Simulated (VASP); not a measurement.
# NaMnCl3 (R-3) in VASP: single point with PBEsol

Aim: the single point of NaMnCl3 with PBEsol.

Everything below comes from runs of VASP 6.6.1. Logs are shortened: lines on timing, memory, paths and dates and some standing lists are left out, and cuts for length are marked.

**1. The cell of the first run**

The structure is trigonal, space group R-3 (No. 148). Conventional cell: a = 6.510 Å, b = 6.510 Å, c = 18.399 Å, α = 90.00°, β = 90.00°, γ = 120.00°. Within 3.9 Å of Na (site symmetry 3) lie 6 Cl at 2.69 to 2.87 Å and 1 Mn at 3.60 Å and 3 Na at 3.84 Å. Mn (site symmetry 3) has 6 Cl at 2.49 to 2.55 Å within 3.3 Å. Within 3.5 Å of Cl (site symmetry 1) lie 2 Mn at 2.49 to 2.55 Å and 2 Na at 2.69 to 2.87 Å and 3 Cl at 3.35 to 3.50 Å.

**2. Single point, PBEsol**

Input file INCAR:

```
PREC = Accurate
ENCUT = 520
EDIFF = 1E-6
ISMEAR = -1
SIGMA = 0.1
LREAL = F
LASPH = T
NELM = 100
ALGO = Normal
ISIF = 2
LWAVE = F
LCHARG = T
GGA = PS
LELF = T
LVHAR = T
NBANDS = 52
LUSENCCL = F
```

Input file KPOINTS:

```
Automatic mesh
0
Gamma
  6 6 6
```

Input file POSCAR:

```
NaMnCl3
1.0
    3.2552143100      1.8794010200      6.1330983500
   -3.2552143100      1.8794010200      6.1330983500
    0.0000000000     -3.7588020300      6.1330983500
Na Mn Cl
2 2 6
Direct
    0.1449000000      0.1449000000      0.1449000000
    0.8551000000      0.8551000000      0.8551000000
    0.3407000000      0.3407000000      0.3407000000
    0.6593000000      0.6593000000      0.6593000000
    0.4490000000      0.7169000000      0.0672000000
    0.0672000000      0.4490000000      0.7169000000
    0.7169000000      0.0672000000      0.4490000000
    0.5510000000      0.2831000000      0.9328000000
    0.9328000000      0.5510000000      0.2831000000
    0.2831000000      0.9328000000      0.5510000000
```

Potentials or basis: VASP PAW PBE potentials, release 64 (Na_pv, Mn_pv, Cl).

The run is started by

```sh
$ cat potpaw_PBE.64/Na_pv/POTCAR potpaw_PBE.64/Mn_pv/POTCAR potpaw_PBE.64/Cl/POTCAR > POTCAR
$ mpirun -np 1 vasp_std > vasp.out
```

OUTCAR:

```text
PREC = Accurate
   ENCUT = 520
   EDIFF = 1E-6
   ISMEAR = -1
   LREAL = F
   LASPH = T
   NELM = 100
   ISIF = 2
   GGA = PS

 ion  position               nearest neighbor table
   1  0.145  0.145  0.145-   5 2.69   6 2.69   7 2.69
   2  0.855  0.855  0.855-   8 2.69   9 2.69  10 2.69
   3  0.341  0.341  0.341-   7 2.49   6 2.49   5 2.49   9 2.55  10 2.55   8 2.55
   4  0.659  0.659  0.659-  10 2.49   9 2.49   8 2.49   6 2.55   7 2.55   5 2.55
   5  0.449  0.717  0.067-   3 2.49   4 2.55   1 2.69
   6  0.067  0.449  0.717-   3 2.49   4 2.55   1 2.69
   7  0.717  0.067  0.449-   3 2.49   4 2.55   1 2.69
   8  0.551  0.283  0.933-   4 2.49   3 2.55   2 2.69
   9  0.933  0.551  0.283-   4 2.49   3 2.55   2 2.69
  10  0.283  0.933  0.551-   4 2.49   3 2.55   2 2.69

  LATTYP: Found a trigonal (rhomboedric) cell.
 ALAT       =     7.1932929711
 COS(alpha) =     0.5904241735

  Lattice vectors:

 A1 = (   3.2552143100,   1.8794010200,   6.1330983500)
 A2 = (  -3.2552143100,   1.8794010200,   6.1330983500)
 A3 = (   0.0000000000,  -3.7588020300,   6.1330983500)

Analysis of symmetry for initial positions (statically):
=====================================================================
 Subroutine PRICEL returns:
 Original cell was already a primitive cell.

 Routine SETGRP: Setting up the symmetry group for a
 trigonal (rhombohedral) supercell.

 Subroutine GETGRP returns: Found  6 space group operations
 (whereof  6 operations were pure point group operations)
 out of a pool of 12 trial point group operations.

The static configuration has the point symmetry S_6 .

Analysis of symmetry for dynamics (positions and initial velocities):
=====================================================================
 Subroutine PRICEL returns:
 Original cell was already a primitive cell.

 Routine SETGRP: Setting up the symmetry group for a
 trigonal (rhombohedral) supercell.

 Subroutine GETGRP returns: Found  6 space group operations
 (whereof  6 operations were pure point group operations)
 out of a pool of 12 trial point group operations.

The dynamic configuration has the point symmetry S_6 .

 Subroutine INISYM returns: Found  6 space group operations
 (whereof  6 operations are pure point group operations),
 and found     1 'primitive' translations

----------------------------------------------------------------------------------------

                                     Primitive cell

  volume of cell :     225.1284

  direct lattice vectors                    reciprocal lattice vectors
     3.255214310  1.879401020  6.133098350     0.153599718  0.088680737  0.054349908
    -3.255214310  1.879401020  6.133098350    -0.153599718  0.088680737  0.054349908
     0.000000000 -3.758802030  6.133098350     0.000000000 -0.177361473  0.054349908

  length of vectors
     7.193292971  7.193292971  7.193294660     0.185502180  0.185502180  0.185502034

  position of ions in fractional coordinates (direct lattice)
     0.144900000  0.144900000  0.144900000
     0.855100000  0.855100000  0.855100000
     0.340700000  0.340700000  0.340700000
     0.659300000  0.659300000  0.659300000
     0.449000000  0.716900000  0.067200000
     0.067200000  0.449000000  0.716900000
     0.716900000  0.067200000  0.449000000
     0.551000000  0.283100000  0.932800000
     0.932800000  0.551000000  0.283100000
     0.283100000  0.932800000  0.551000000

  ion indices of the primitive-cell ions
   primitive index   ion index
                 1           1
                 2           2
                 3           3
                 4           4
                 5           5
                 6           6
                 7           7
                 8           8
                 9           9
                10          10

----------------------------------------------------------------------------------------

 KPOINTS: Automatic mesh

Automatic generation of k-mesh.
 Grid dimensions read from file:
 generate k-points for:    6    6    6

 Generating k-lattice:

  Cartesian coordinates                     Fractional coordinates (reciprocal lattice)
     0.025599953  0.014780123  0.009058318     0.166666667  0.000000000  0.000000000
    -0.025599953  0.014780123  0.009058318     0.000000000  0.166666667  0.000000000
     0.000000000 -0.029560246  0.009058318     0.000000000  0.000000000  0.166666667

  Length of vectors
     0.030917030  0.030917030  0.030917006

  Shift w.r.t. Gamma in fractional coordinates (k-lattice)
     0.000000000  0.000000000  0.000000000

 Subroutine IBZKPT returns following result:
 ===========================================

 Found     40 irreducible k-points:

 Following reciprocal coordinates:
            Coordinates               Weight
  0.000000  0.000000  0.000000      1.000000
  0.166667  0.000000  0.000000      6.000000
  0.333333  0.000000  0.000000      6.000000
  0.500000  0.000000  0.000000      3.000000
  0.166667  0.166667  0.000000      6.000000
  0.333333  0.166667  0.000000      6.000000
[... 16 lines left out ...]
  0.333333  0.333333  0.166667      6.000000
  0.500000  0.333333  0.166667      6.000000
 [... further k-points ...]
   k-points           NKPTS =     40   k-points in BZ     NKDIM =     40   number of bands    NBANDS=     52
   number of dos      NEDOS =    301   number of ions     NIONS =     10
   total plane-waves  NPLWV = 157464
   dimension x,y,z NGX =    54 NGY =   54 NGZ =   54
   dimension x,y,z NGXF=   108 NGYF=  108 NGZF=  108
   ions per type =               2   2   6
   NGX,Y,Z   is equivalent  to a cutoff of  12.48, 12.48, 12.48 a.u.
   NGXF,Y,Z  is equivalent  to a cutoff of  24.96, 24.96, 24.96 a.u.
 SYSTEM =  unknown system
   PREC   = accura    normal or accurate (medium, high low for compatibility)
   ISTART =      0    job   : 0-new  1-cont  2-samecut
   ICHARG =      2    charge: 1-file 2-atom 10-const
   ISPIN  =      1    spin polarized calculation?
   LNONCOLLINEAR =      F non collinear calculations
   LSORBIT =      F    spin-orbit coupling
   LASPH  =      T    aspherical Exc in radial PAW
   ENCUT  =  520.0 eV  38.22 Ry    6.18 a.u.  13.37 13.37 13.37*2*pi/ulx,y,z
   NELM   =    100;   NELMIN=  2; NELMDL= -5     # of ELM steps
   EDIFF  = 0.1E-05   stopping-criterion for ELM
   LREAL  =      F    real-space projection
   EDIFFG = 0.1E-04   stopping-criterion for IOM
   NSW    =      0    number of steps for IOM
   IBRION =     -1    ionic relax: 0-MD 1-quasi-New 2-CG
   NFREE  =      0    steps in history (QN), initial steepest desc. (CG)
   ISIF   =      2    stress and relaxation
   ISYM   =      2    0-nonsym 1-usesym 2-fastsym
   POTIM  = 0.5000    time-step for ionic-motion
   TEBEG  =    0.0;   TEEND  =   0.0 temperature during run
   PSTRESS=    0.0 pullay stress
   NELECT =      82.0000    total number of electrons
   NUPDOWN=      -1.0000    fix difference up-down
   EMIN   =  10.00;   EMAX   =-10.00  energy-range for DOS
   EFERMI =   0.00;   METHOD = LEGACY
   ISMEAR =    -1;   SIGMA  =   0.10  broadening in eV -4-tet -1-fermi 0-gaus
   EFERMI_NEDOS =   21; number of points for ismear=-14 and -15
   IALGO  =     38    algorithm
   IMIX   =      4    mixing-type and parameters
     AMIX     =   0.40;   BMIX     =  1.00
     AMIX_MAG =   1.60;   BMIX_MAG =  1.00
  volume/ion in A,a.u.               =      22.51       151.92
  Fermi-wavevector in a.u.,A,eV,Ry     =   1.169148  2.209369 18.597889  1.366906
  Thomas-Fermi vector in A             =   2.305625
   LORBIT       =      0    0 simple, 1 ext, 2 COOP (PROOUT), +10 PAW based schemes
   GGA     = PS    functional components
   LHFCALC =     F    Hartree Fock is set to
   AEXX    =    0.0000 exact exchange contribution
   IVDW    =     0    specifies the selected vdW correction
   LEPSILON=     F    determine dielectric tensor
   LRPA    =     F    only Hartree local field effects (RPA)
 non-spin polarized calculation
  energy-cutoff  :      520.00
  volume of cell :      225.13
 maximum number of plane-waves:      6079
 NGX is ok and might be reduce to    54
   NGX = 27   NGY = 27   NGZ = 27

 number of electron      82.0000014 magnetization

 Free energy of the ion-electron system (eV)
  ---------------------------------------------------
  ext. energy  EPLUGINS =         0.00000000
  ---------------------------------------------------
  free energy    TOTEN  =       -42.05307204 eV

  energy without entropy =      -41.55527128  energy(sigma->0) =      -41.80417166

 E-fermi :   2.8434     XC(G=0):  -8.8485

 val. band max:        2.7930323369   @ k =   0.5000   0.0000   0.0000
 cond. band min:       3.3019234228   @ k =   0.5000   0.5000   0.0000
 fundamental gap:      0.5088910859
 Fermi energy:         2.8433997990

 k-point     1 :       0.0000    0.0000    0.0000
  band No.  band energies     occupation
      1     -44.8427      2.00000
      2     -44.8420      2.00000
      3     -44.8395      2.00000
      4     -44.8395      2.00000
      5     -44.8367      2.00000
      6     -44.8367      2.00000
[... 44 lines left out ...]
     51       8.7505      0.00000
     52       9.1695      0.00000

 k-point     2 :       0.1667    0.0000    0.0000
  band No.  band energies     occupation
      1     -44.8426      2.00000
      2     -44.8421      2.00000
      3     -44.8396      2.00000
      4     -44.8394      2.00000
      5     -44.8369      2.00000
      6     -44.8367      2.00000
[... 44 lines left out ...]
     51       8.6040      0.00000
     52       8.8322      0.00000

 k-point     3 :       0.3333    0.0000    0.0000
  band No.  band energies     occupation
      1     -44.8425      2.00000
      2     -44.8422      2.00000
      3     -44.8396      2.00000
      4     -44.8390      2.00000
      5     -44.8372      2.00000
      6     -44.8366      2.00000
[... 44 lines left out ...]
     51       8.5479      0.00000
     52       8.7638      0.00000
[... 1046 lines left out ...]
 k-point    23 :       0.3333    0.3333    0.1667
  band No.  band energies     occupation
      1     -44.8426      2.00000
      2     -44.8421      2.00000
      3     -44.8396      2.00000
      4     -44.8394      2.00000
      5     -44.8369      2.00000
      6     -44.8367      2.00000
[... 44 lines left out ...]
     51       8.5638      0.00000
     52       9.2507      0.00000

 k-point    24 :       0.5000    0.3333    0.1667
  band No.  band energies     occupation
      1     -44.8426      2.00000
      2     -44.8421      2.00000
      3     -44.8396      2.00000
      4     -44.8391      2.00000
      5     -44.8371      2.00000
      6     -44.8366      2.00000
[... 44 lines left out ...]
     51       8.6125      0.00000
     52       8.6876      0.00000

 [... further k-points ...]

------------------------ aborting loop because EDIFF is reached ----------------------------------------

  FORCE on cell =-STRESS in cart. coord.  units (eV):
  Direction    XX          YY          ZZ          XY          YZ          ZX
  --------------------------------------------------------------------------------------
  -------------------------------------------------------------------------------------
  Total       -9.5039265     -9.5039483     -9.8632232     -0.0000590     -0.0000000      0.0000000
  in kB      -67.6368586    -67.6370140    -70.1938755     -0.0004199     -0.0000000      0.0000000
  external PRESSURE =     -68.4892494 kB  Pullay stress =       0.0000000 kB

 VOLUME and BASIS-vectors are now :
 -----------------------------------------------------------------------------
  energy-cutoff  :      520.00
  volume of cell :      225.13
      direct lattice vectors                 reciprocal lattice vectors
     3.255214310  1.879401020  6.133098350     0.153599718  0.088680737  0.054349908
    -3.255214310  1.879401020  6.133098350    -0.153599718  0.088680737  0.054349908
     0.000000000 -3.758802030  6.133098350     0.000000000 -0.177361473  0.054349908

 POSITION                                       TOTAL-FORCE (eV/Angst)
 -----------------------------------------------------------------------------------
      0.00000      0.00000      2.66606         0.000000      0.000000      0.078020
      0.00000      0.00000     15.73324         0.000000     -0.000000     -0.078020
      0.00000      0.00000      6.26864         0.000000     -0.000000     -0.482669
      0.00000      0.00000     12.13066         0.000000      0.000000      0.482669
     -0.87207      1.93860      7.56272         0.663554     -0.119100     -1.140443
     -1.24284     -1.72454      7.56272        -0.228634      0.634205     -1.140443
      2.11491     -0.21406      7.56272        -0.434920     -0.515106     -1.140443
      0.87207     -1.93860     10.83657        -0.663554      0.119100      1.140443
      1.24284      1.72454     10.83657         0.228634     -0.634205      1.140443
     -2.11491      0.21406     10.83657         0.434920      0.515106      1.140443
 -----------------------------------------------------------------------------------
    total drift:                                0.000000     -0.000000      0.000000

  FREE ENERGIE OF THE ION-ELECTRON SYSTEM (eV)
  ---------------------------------------------------
  free  energy   TOTEN  =       -42.0530720360 eV

  energy  without entropy=      -41.5552712813  energy(sigma->0) =      -41.80417166
```

It took 68 s on 1 × NVIDIA H100 80GB with 1 thread of AMD EPYC 7R13 (Zen 3), shared host; peak memory 1.6 GiB.

What came out:

- Free energy: -42.0531 eV
- Pressure: -6.8 GPa
- Largest force: 1.325 eV/Å
- Band gap on the k mesh: zero (bands 41 and 42 overlap by 0.06 eV)

Forces in eV/Å, atoms in the order of the input:
```
Na   0.000  0.000  0.078
Na   0.000  0.000 -0.078
Mn   0.000  0.000 -0.483
Mn   0.000  0.000  0.483
Cl   0.664 -0.119 -1.140
Cl  -0.229  0.634 -1.140
Cl  -0.435 -0.515 -1.140
Cl  -0.664  0.119  1.140
Cl   0.229 -0.634  1.140
Cl   0.435  0.515  1.140
```

Levels at points of the mesh, in eV from the Fermi level:
```tsv
k point	band 40	band 41	band 42	band 43	band 44	band 45
(0.00, 0.00, 0.00)	-0.23	-0.12	-0.12	0.60	0.60	0.69
(0.50, 0.00, 0.00)	-0.12	-0.07	-0.05	0.51	0.58	0.63
(0.50, 0.50, 0.00)	-0.14	-0.07	-0.06	0.46	0.58	0.63
(0.50, 0.50, 0.50)	-0.20	-0.11	-0.11	0.54	0.54	0.68
```

Caveat: the cell stands under tension; the PAW data sets were made with another functional, which shifts forces and pressure a little; the run has no spin polarisation; semilocal functionals often make such compounds metallic where correlation or magnetic order opens a gap, which also shifts bond lengths.

The gap in the log of VASP goes by the Fermi energy; the results here count the filled bands.